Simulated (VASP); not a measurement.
# Co2Si with LDA: from relaxation to properties, part 6 of 8

Aim: relax Co2Si, then compute properties on the relaxed cell. The start is a cell from a database of measured crystal structures.

VASP 6.6.1; LDA, spin-polarised from a ferromagnetic start; plane waves and PAW (Co, Si).

So far. Step 6 (Density of states (LDA)): The finer mesh and the other smearing move the Fermi level by -0.01 eV from the 6×7×4 run, a small shift, which tests the Fermi level alone. Of the states within 0.3 eV of the Fermi level, the largest shares in the PAW spheres are Co d 91 %. The rest lies in smaller channels or between the spheres. Step 7 (Volume scan with LDA, volume scale 0.94): The pressure here is 20.44 GPa.

**8. Volume scan with LDA, volume scale 0.96**

INCAR

```
SYSTEM = Co2Si
PREC = Accurate
ENCUT = 400
EDIFF = 1E-06
NELM = 100
ISMEAR = 1
SIGMA = 0.2
LREAL = .FALSE.
ALGO = Normal
GGA = CA
NBANDS = 72
ISPIN = 2
MAGMOM = 2 2 2 2 2 2 2 2 0 0 0 0
LASPH = .TRUE.
LMAXMIX = 4
LORBIT = 11
LWAVE = .FALSE.
LCHARG = .FALSE.
KPAR = 8
ISIF = 2
```

POSCAR

```
Co2Si
1.0
    4.6942845794      0.0000000000      0.0000000000
    0.0000000000      3.5848996337      0.0000000000
    0.0000000000      0.0000000000      6.8149977245
Co Si
8 4
Direct
    0.9612816497      0.7500000000      0.2190710225
    0.0387183503      0.2500000000      0.7809289775
    0.5387183503      0.2500000000      0.7190710225
    0.4612816497      0.7500000000      0.2809289775
    0.8269580259      0.7500000000      0.5652619719
    0.1730419741      0.2500000000      0.4347380281
    0.6730419741      0.2500000000      0.0652619719
    0.3269580259      0.7500000000      0.9347380281
    0.3003515370      0.7500000000      0.6051071755
    0.6996484630      0.2500000000      0.3948928245
    0.1996484630      0.2500000000      0.1051071755
    0.8003515370      0.7500000000      0.8948928245
```

KPOINTS

```
Automatic mesh
0
Gamma
6 7 4
0 0 0
```

Potentials, in the order of the species: Co and Si (LDA family, release 64).

Run with:

```console
$ mpirun -np 8 vasp_std
```

Log:

```text
[... set-up lines as in an earlier step ...]
 entering main loop
       N       E                     dE             d eps       ncg     rms          rms(c)
DAV:   1     0.638983382999E+03    0.63898E+03   -0.29018E+04 13824   0.129E+03
DAV:   2    -0.318214797024E+02   -0.67080E+03   -0.61854E+03 13824   0.320E+02
DAV:   3    -0.103087015143E+03   -0.71266E+02   -0.62713E+02 14712   0.125E+02
DAV:   4    -0.105847607992E+03   -0.27606E+01   -0.27324E+01 16104   0.268E+01
DAV:   5    -0.105932653599E+03   -0.85046E-01   -0.85013E-01 18472   0.385E+00    0.438E+01
DAV:   6    -0.105690756488E+03    0.24190E+00   -0.85675E+01 16688   0.105E+02    0.284E+01
DAV:   7    -0.994248183637E+02    0.62659E+01   -0.47072E+01 16192   0.997E+01    0.262E+01
DAV:   8    -0.983392901068E+02    0.10855E+01   -0.20652E+01 16864   0.794E+01    0.189E+01
DAV:   9    -0.960198794474E+02    0.23194E+01   -0.38800E+00 17656   0.334E+01    0.466E+00
DAV:  10    -0.959436077889E+02    0.76272E-01   -0.77784E-01 16896   0.655E+00    0.228E+00
DAV:  11    -0.959253368848E+02    0.18271E-01   -0.89971E-02 17632   0.266E+00    0.102E+00
DAV:  12    -0.959231707524E+02    0.21661E-02   -0.13079E-02 15936   0.838E-01    0.388E-01
DAV:  13    -0.959234237755E+02   -0.25302E-03   -0.15435E-03 18616   0.259E-01    0.276E-01
DAV:  14    -0.959236335039E+02   -0.20973E-03   -0.31759E-04 20408   0.138E-01    0.173E-01
DAV:  15    -0.959239554530E+02   -0.32195E-03   -0.41119E-04 19152   0.187E-01    0.136E-01
DAV:  16    -0.959241123286E+02   -0.15688E-03   -0.20298E-04 19040   0.107E-01    0.904E-02
DAV:  17    -0.959242401820E+02   -0.12785E-03   -0.94810E-05 20792   0.825E-02    0.772E-02
DAV:  18    -0.959243781903E+02   -0.13801E-03   -0.23404E-04 17640   0.149E-01    0.551E-02
DAV:  19    -0.959244870549E+02   -0.10886E-03   -0.41182E-04 17856   0.189E-01    0.303E-02
DAV:  20    -0.959245250940E+02   -0.38039E-04   -0.21427E-04 19904   0.105E-01    0.182E-02
DAV:  21    -0.959245355185E+02   -0.10424E-04   -0.77431E-05 17000   0.805E-02    0.844E-03
DAV:  22    -0.959245378105E+02   -0.22921E-05   -0.33235E-05 19376   0.338E-02    0.480E-03
DAV:  23    -0.959245385136E+02   -0.70312E-06   -0.11340E-05 14664   0.325E-02    0.254E-03
DAV:  24    -0.959245385854E+02   -0.71804E-07   -0.61284E-07  7544   0.538E-03
   1 F= -.95924539E+02 E0= -.95918380E+02  d E =-.184746E-01  mag=    -0.0015
```

The job ended after 79 s (8 MPI ranks of AMD EPYC 9R45, shared host; peak memory 3.6 GiB).

Parts of OUTCAR (step 8):

```text
   ENCUT  =  400.0 eV  29.40 Ry    5.42 a.u.   7.66  5.85 11.11*2*pi/ulx,y,z

   NELECT =      88.0000    total number of electrons

 E-fermi :  13.1349

 spin component 1
 k-point     1 :       0.0000    0.0000    0.0000
  band No.  band energies     occupation
    ...
     40      12.7007      1.00443
     41      12.7431      1.00911
     42      12.7599      1.01172
     43      12.9325      1.02634
     44      13.0746      0.74260
     45      13.1898      0.27699
     46      13.2157      0.18725
     47      13.6782     -0.00042
     48      14.2450     -0.00000
     49      15.0795     -0.00000
    ...

 k-point     2 :       0.1667    0.0000    0.0000
  band No.  band energies     occupation
    ...
     40      12.5606      1.00019
     41      12.6431      1.00139
     42      12.8824      1.03525
     43      12.9146      1.03272
     44      13.0070      0.93703
     45      13.2099      0.20598
     46      13.4506     -0.02405
     47      13.6475     -0.00087
     48      14.6570     -0.00000
     49      15.6823     -0.00000
    ...

  Total        8.8718783      9.7154457      9.2764196     -0.0000000      0.0000000      0.0000000
  in kB      123.9407239    135.7254163    129.5921926     -0.0000000      0.0000000      0.0000000
  external PRESSURE =     129.7527776 kB  Pullay stress =       0.0000000 kB

 POSITION                                       TOTAL-FORCE (eV/Angst)
 -----------------------------------------------------------------------------------
      4.51253      2.68867      1.49297        -0.029751     -0.000000      0.075235
      0.18175      0.89622      5.32203         0.029751      0.000000     -0.075235
      2.52890      0.89622      4.90047         0.029751     -0.000000      0.075235
      2.16539      2.68867      1.91453        -0.029751      0.000000     -0.075235
      3.88198      2.68867      3.85226        -0.010627      0.000000      0.009820
      0.81231      0.89622      2.96274         0.010627     -0.000000     -0.009820
      3.15945      0.89622      0.44476         0.010627      0.000000      0.009820
      1.53483      2.68867      6.37024        -0.010627      0.000000     -0.009820
      1.40994      2.68867      4.12380         0.076472     -0.000000     -0.010729
      3.28435      0.89622      2.69119        -0.076472      0.000000      0.010729
      0.93721      0.89622      0.71631        -0.076472     -0.000000     -0.010729
      3.75708      2.68867      6.09869         0.076472      0.000000      0.010729
 -----------------------------------------------------------------------------------
    total drift:                                0.000000      0.000000      0.000000

  FREE ENERGIE OF THE ION-ELECTRON SYSTEM (eV)
  ---------------------------------------------------
  free  energy   TOTEN  =       -95.9245385854 eV

  energy  without entropy=      -95.9060639753  energy(sigma->0) =      -95.91838038

[... 6 parts as in an earlier step ...]

[... 16 further parts left out ...]
```

Numbers from this step:

```
SCF cycles              : 24
free energy (TOTEN)     : -95.9245 eV
energy at zero smearing : -95.9184 eV
Fermi energy            : 13.13 eV
pressure                : 12.98 GPa
```

Force by atom:

```
atom  x (eV/Å)  y (eV/Å)  z (eV/Å)    size
 Co1   -0.0298    0.0000    0.0752  0.0809
 Co2    0.0298    0.0000   -0.0752  0.0809
 Co3    0.0298    0.0000    0.0752  0.0809
 Co4   -0.0298    0.0000   -0.0752  0.0809
 Co5   -0.0106    0.0000    0.0098  0.0145
 Co6    0.0106    0.0000   -0.0098  0.0145
 Co7    0.0106    0.0000    0.0098  0.0145
 Co8   -0.0106    0.0000   -0.0098  0.0145
 Si9    0.0765    0.0000   -0.0107  0.0772
Si10   -0.0765    0.0000    0.0107  0.0772
Si11   -0.0765    0.0000   -0.0107  0.0772
Si12    0.0765    0.0000    0.0107  0.0772
```

The pressure falls from 20.44 to 12.98 GPa.

The run ends at a pressure of 12.98 GPa, with forces up to 0.081 eV/Å.

**9. Volume scan with LDA, volume scale 0.98**

INCAR is that of step 8.

Edit POSCAR of step 8 so:

```diff
@@ -2,5 +2,5 @@
 1.0
-    4.6942845794      0.0000000000      0.0000000000
-    0.0000000000      3.5848996337      0.0000000000
-    0.0000000000      0.0000000000      6.8149977245
+    4.7266599788      0.0000000000      0.0000000000
+    0.0000000000      3.6096238607      0.0000000000
+    0.0000000000      0.0000000000      6.8619991941
 Co Si
```

KPOINTS is that of step 8.

Run with:

```console
$ mpirun -np 8 vasp_std
```

Log:

```text
[... set-up lines as in an earlier step ...]
 entering main loop
       N       E                     dE             d eps       ncg     rms          rms(c)
DAV:   1     0.632329712444E+03    0.63233E+03   -0.29118E+04 13832   0.128E+03
DAV:   2    -0.334899787057E+02   -0.66582E+03   -0.61423E+03 13824   0.318E+02
DAV:   3    -0.103372180847E+03   -0.69882E+02   -0.61380E+02 14792   0.124E+02
DAV:   4    -0.106092424461E+03   -0.27202E+01   -0.26917E+01 16136   0.265E+01
[...]
DAV:  22    -0.960753441717E+02   -0.95437E-05   -0.11707E-04 19880   0.736E-02    0.856E-03
DAV:  23    -0.960753463165E+02   -0.21448E-05   -0.17078E-05 14928   0.265E-02    0.327E-03
DAV:  24    -0.960753463708E+02   -0.54261E-07   -0.60974E-07  7600   0.818E-03
   1 F= -.96075346E+02 E0= -.96069558E+02  d E =-.173637E-01  mag=    -0.0028
```

The job ended after 78 s (8 MPI ranks; peak memory 3.6 GiB).

From OUTCAR (step 9):

```text
  Total        4.3934727      4.8168534      4.5977434     -0.0000000      0.0000000      0.0000000
  in kB       60.1245088     65.9184572     62.9199453     -0.0000000      0.0000000      0.0000000
  external PRESSURE =      62.9876371 kB  Pullay stress =       0.0000000 kB

 POSITION                                       TOTAL-FORCE (eV/Angst)
 -----------------------------------------------------------------------------------
      4.54365      2.70722      1.50327        -0.015370     -0.000000      0.038738
      0.18301      0.90241      5.35873         0.015370      0.000000     -0.038738
      2.54634      0.90241      4.93426         0.015370     -0.000000      0.038738
      2.18032      2.70722      1.92773        -0.015370     -0.000000     -0.038738
      3.90875      2.70722      3.87883        -0.004226     -0.000000      0.004458
      0.81791      0.90241      2.98317         0.004226     -0.000000     -0.004458
      3.18124      0.90241      0.44783         0.004226     -0.000000      0.004458
      1.54542      2.70722      6.41417        -0.004226     -0.000000     -0.004458
      1.41966      2.70722      4.15224         0.041362     -0.000000     -0.005985
      3.30700      0.90241      2.70975        -0.041362     -0.000000      0.005985
      0.94367      0.90241      0.72125        -0.041362      0.000000     -0.005985
      3.78299      2.70722      6.14075         0.041362     -0.000000      0.005985
 -----------------------------------------------------------------------------------
    total drift:                                0.000000      0.000000     -0.000000

  FREE ENERGIE OF THE ION-ELECTRON SYSTEM (eV)
  ---------------------------------------------------
  free  energy   TOTEN  =       -96.0753463708 eV

  energy  without entropy=      -96.0579826458  energy(sigma->0) =      -96.06955846

 magnetization (x)
# of ion       s       p       d       tot
------------------------------------------
    1        0.000  -0.000   0.000   0.000
    2        0.000  -0.000   0.000   0.000
    3        0.000  -0.000   0.000   0.000
    4        0.000  -0.000   0.000   0.000
    5       -0.000  -0.000   0.000   0.000
    6       -0.000  -0.000   0.000   0.000
    7       -0.000  -0.000   0.000   0.000
    8       -0.000  -0.000   0.000   0.000
    9       -0.000  -0.000   0.000  -0.000
   10       -0.000  -0.000   0.000  -0.000
   11       -0.000  -0.000   0.000  -0.000
   12       -0.000  -0.000   0.000  -0.000
--------------------------------------------------
tot         -0.000  -0.000   0.003   0.003

[... 1 part as in an earlier step ...]

[... 2 further parts left out ...]
[key lines of the parts left out:]
E-fermi :  12.7852
```

The pressure falls from 12.98 to 6.30 GPa.

The run ends at a pressure of 6.30 GPa, with forces up to 0.042 eV/Å.

**10. Volume scan with LDA, volume scale 1**

INCAR is that of step 9.

Edit POSCAR of step 9 so:

```diff
@@ -2,5 +2,5 @@
 1.0
-    4.7266599788      0.0000000000      0.0000000000
-    0.0000000000      3.6096238607      0.0000000000
-    0.0000000000      0.0000000000      6.8619991941
+    4.7585978394      0.0000000000      0.0000000000
+    0.0000000000      3.6340139510      0.0000000000
+    0.0000000000      0.0000000000      6.9083654600
 Co Si
```

KPOINTS is that of step 9.

Run with:

```console
$ mpirun -np 8 vasp_std
```

Log:

```text
[... set-up lines as in an earlier step ...]
 entering main loop
       N       E                     dE             d eps       ncg     rms          rms(c)
DAV:   1     0.629718462599E+03    0.62972E+03   -0.29169E+04 13824   0.128E+03
DAV:   2    -0.348319542745E+02   -0.66455E+03   -0.61368E+03 13824   0.317E+02
DAV:   3    -0.103584296071E+03   -0.68752E+02   -0.60270E+02 14752   0.122E+02
DAV:   4    -0.106233843951E+03   -0.26495E+01   -0.26211E+01 16112   0.259E+01
[... 2 cycles as in an earlier step ...]
DAV:   7    -0.991305417313E+02    0.79144E+01   -0.47852E+01 16184   0.970E+01    0.252E+01
DAV:   8    -0.987688333244E+02    0.36171E+00   -0.20210E+01 17048   0.780E+01    0.200E+01
DAV:   9    -0.962115609766E+02    0.25573E+01   -0.43598E+00 17624   0.346E+01    0.485E+00
DAV:  10    -0.961507667595E+02    0.60794E-01   -0.81520E-01 16736   0.658E+00    0.243E+00
[...]
DAV:  20    -0.961313252431E+02   -0.69693E-04   -0.32664E-04 19568   0.144E-01    0.275E-02
DAV:  21    -0.961313696564E+02   -0.44413E-04   -0.27032E-04 17080   0.154E-01    0.173E-02
DAV:  22    -0.961313934680E+02   -0.23812E-04   -0.23868E-04 19528   0.125E-01    0.130E-02
[... 1 cycle as in an earlier step ...]
DAV:  24    -0.961314074673E+02   -0.34074E-05   -0.29175E-05 18064   0.433E-02    0.504E-03
DAV:  25    -0.961314085336E+02   -0.10663E-05   -0.10110E-05 16216   0.218E-02    0.249E-03
DAV:  26    -0.961314086706E+02   -0.13705E-06   -0.18556E-06  8000   0.106E-02
   1 F= -.96131409E+02 E0= -.96126023E+02  d E =-.161578E-01  mag=    -0.0044
```

It took 85 s on 8 MPI ranks; peak memory 3.7 GiB; 11 min of CPU time.

From OUTCAR (step 10):

```text
  Total        0.2323675      0.2584324      0.2449975      0.0000000      0.0000000      0.0000000
  in kB        3.1163418      3.4659055      3.2857261      0.0000000      0.0000000      0.0000000
  external PRESSURE =       3.2893245 kB  Pullay stress =       0.0000000 kB

 POSITION                                       TOTAL-FORCE (eV/Angst)
 -----------------------------------------------------------------------------------
      4.57435      2.72551      1.51342        -0.001817     -0.000000      0.003853
      0.18425      0.90850      5.39494         0.001817      0.000000     -0.003853
      2.56354      0.90850      4.96761         0.001817      0.000000      0.003853
      2.19505      2.72551      1.94076        -0.001817     -0.000000     -0.003853
      3.93516      2.72551      3.90504         0.002143     -0.000000     -0.000519
      0.82344      0.90850      3.00333        -0.002143     -0.000000      0.000519
      3.20274      0.90850      0.45085        -0.002143      0.000000     -0.000519
      1.55586      2.72551      6.45751         0.002143      0.000000      0.000519
      1.42925      2.72551      4.18030         0.008488      0.000000     -0.001435
      3.32935      0.90850      2.72806        -0.008488      0.000000      0.001435
      0.95005      0.90850      0.72612        -0.008488      0.000000     -0.001435
      3.80855      2.72551      6.18225         0.008488      0.000000      0.001435
 -----------------------------------------------------------------------------------
    total drift:                                0.000000      0.000000      0.000000

  FREE ENERGIE OF THE ION-ELECTRON SYSTEM (eV)
  ---------------------------------------------------
  free  energy   TOTEN  =       -96.1314086706 eV

  energy  without entropy=      -96.1152508981  energy(sigma->0) =      -96.12602275

[... 3 parts as in an earlier step ...]

[... 1 further part left out ...]
[key lines of the parts left out:]
E-fermi :  12.4490
```

The pressure falls from 6.30 to 0.33 GPa.

The run ends at a pressure of 0.33 GPa, with forces up to 0.0086 eV/Å.

**11. Volume scan with LDA, volume scale 1.02**

INCAR is that of step 10.

Edit POSCAR of step 10 so:

```diff
@@ -2,5 +2,5 @@
 1.0
-    4.7585978394      0.0000000000      0.0000000000
-    0.0000000000      3.6340139510      0.0000000000
-    0.0000000000      0.0000000000      6.9083654600
+    4.7901126508      0.0000000000      0.0000000000
+    0.0000000000      3.6580809699      0.0000000000
+    0.0000000000      0.0000000000      6.9541175580
 Co Si
```

KPOINTS is that of step 10.

Run with:

```console
$ mpirun -np 8 vasp_std
```

Log:

```text
[... set-up lines as in an earlier step ...]
 entering main loop
       N       E                     dE             d eps       ncg     rms          rms(c)
DAV:   1     0.623970239416E+03    0.62397E+03   -0.29189E+04 13824   0.127E+03
DAV:   2    -0.360365373044E+02   -0.66001E+03   -0.60962E+03 13824   0.315E+02
DAV:   3    -0.103668229733E+03   -0.67632E+02   -0.59209E+02 14728   0.121E+02
DAV:   4    -0.106281744508E+03   -0.26135E+01   -0.25850E+01 16184   0.257E+01
[...]
DAV:  26    -0.961029155373E+02   -0.14408E-05   -0.37117E-05 17616   0.550E-02    0.478E-03
DAV:  27    -0.961029170345E+02   -0.14972E-05   -0.14860E-05 17328   0.234E-02    0.277E-03
DAV:  28    -0.961029173814E+02   -0.34687E-06   -0.13111E-06  7568   0.876E-03
   1 F= -.96102917E+02 E0= -.96098111E+02  d E =-.144201E-01  mag=     0.1496
```

It took 92 s on 8 MPI ranks; peak memory 3.7 GiB; 12 min of CPU time.

OUTCAR, selected parts (step 11):

```text
  Total       -3.6414066     -3.9950877     -3.8123861     -0.0000000      0.0000000      0.0000000
  in kB      -47.8782964    -52.5286004    -50.1263855     -0.0000000      0.0000000      0.0000000
  external PRESSURE =     -50.1777608 kB  Pullay stress =       0.0000000 kB

 POSITION                                       TOTAL-FORCE (eV/Angst)
 -----------------------------------------------------------------------------------
      4.60465      2.74356      1.52345         0.011818      0.000000     -0.028824
      0.18547      0.91452      5.43067        -0.011818     -0.000000      0.028824
      2.58052      0.91452      5.00050        -0.011818     -0.000000     -0.028824
      2.20959      2.74356      1.95361         0.011818     -0.000000      0.028824
      3.96122      2.74356      3.93090         0.007298      0.000000     -0.004842
      0.82889      0.91452      3.02322        -0.007298     -0.000000      0.004842
      3.22395      0.91452      0.45384        -0.007298     -0.000000     -0.004842
      1.56617      2.74356      6.50028         0.007298     -0.000000      0.004842
      1.43872      2.74356      4.20799        -0.021593     -0.000000      0.002811
      3.35139      0.91452      2.74613         0.021593     -0.000000     -0.002811
      0.95634      0.91452      0.73093         0.021593     -0.000000      0.002811
      3.83377      2.74356      6.22319        -0.021593      0.000000     -0.002811
 -----------------------------------------------------------------------------------
    total drift:                                0.000000      0.000000      0.000000

  FREE ENERGIE OF THE ION-ELECTRON SYSTEM (eV)
  ---------------------------------------------------
  free  energy   TOTEN  =       -96.1029173814 eV

  energy  without entropy=      -96.0884973116  energy(sigma->0) =      -96.09811069

 magnetization (x)
# of ion       s       p       d       tot
------------------------------------------
    1       -0.000  -0.000   0.027   0.027
    2       -0.000  -0.000   0.027   0.027
    3       -0.000  -0.000   0.027   0.027
    4       -0.000  -0.000   0.027   0.027
    5       -0.000  -0.001   0.017   0.016
    6       -0.000  -0.001   0.017   0.016
    7       -0.000  -0.001   0.017   0.016
    8       -0.000  -0.001   0.017   0.016
    9       -0.000  -0.001   0.000  -0.001
   10       -0.000  -0.001   0.000  -0.001
   11       -0.000  -0.001   0.000  -0.001
   12       -0.000  -0.001   0.000  -0.001
--------------------------------------------------
tot         -0.002  -0.007   0.177   0.168

[... 1 part as in an earlier step ...]

[... 2 further parts left out ...]
[key lines of the parts left out:]
E-fermi :  12.1255
```

The pressure falls from 0.33 to -5.02 GPa, so it vanishes between these two volumes.

(Part 6 of 8 ends here.)

[Lines on the potential files, build, host, timing and source positions are cut from VASP's logs without a mark.]

[Logs are printed without paths, hosts, clocks, repeated set-up lines and the standing remarks that a program may print on its own settings, such as how far it seeks lower states.]

[Hosts, paths, dates, database ids (printed as entryN), source tags and the programs' standing remarks are cut or masked in the printed files.]

[A measured line is paired with the nearest computed mode of its activity, which favours agreement.]

[In band tables of VASP the shares of atoms and orbitals are scaled to a sum of 1 inside the atoms' spheres.]
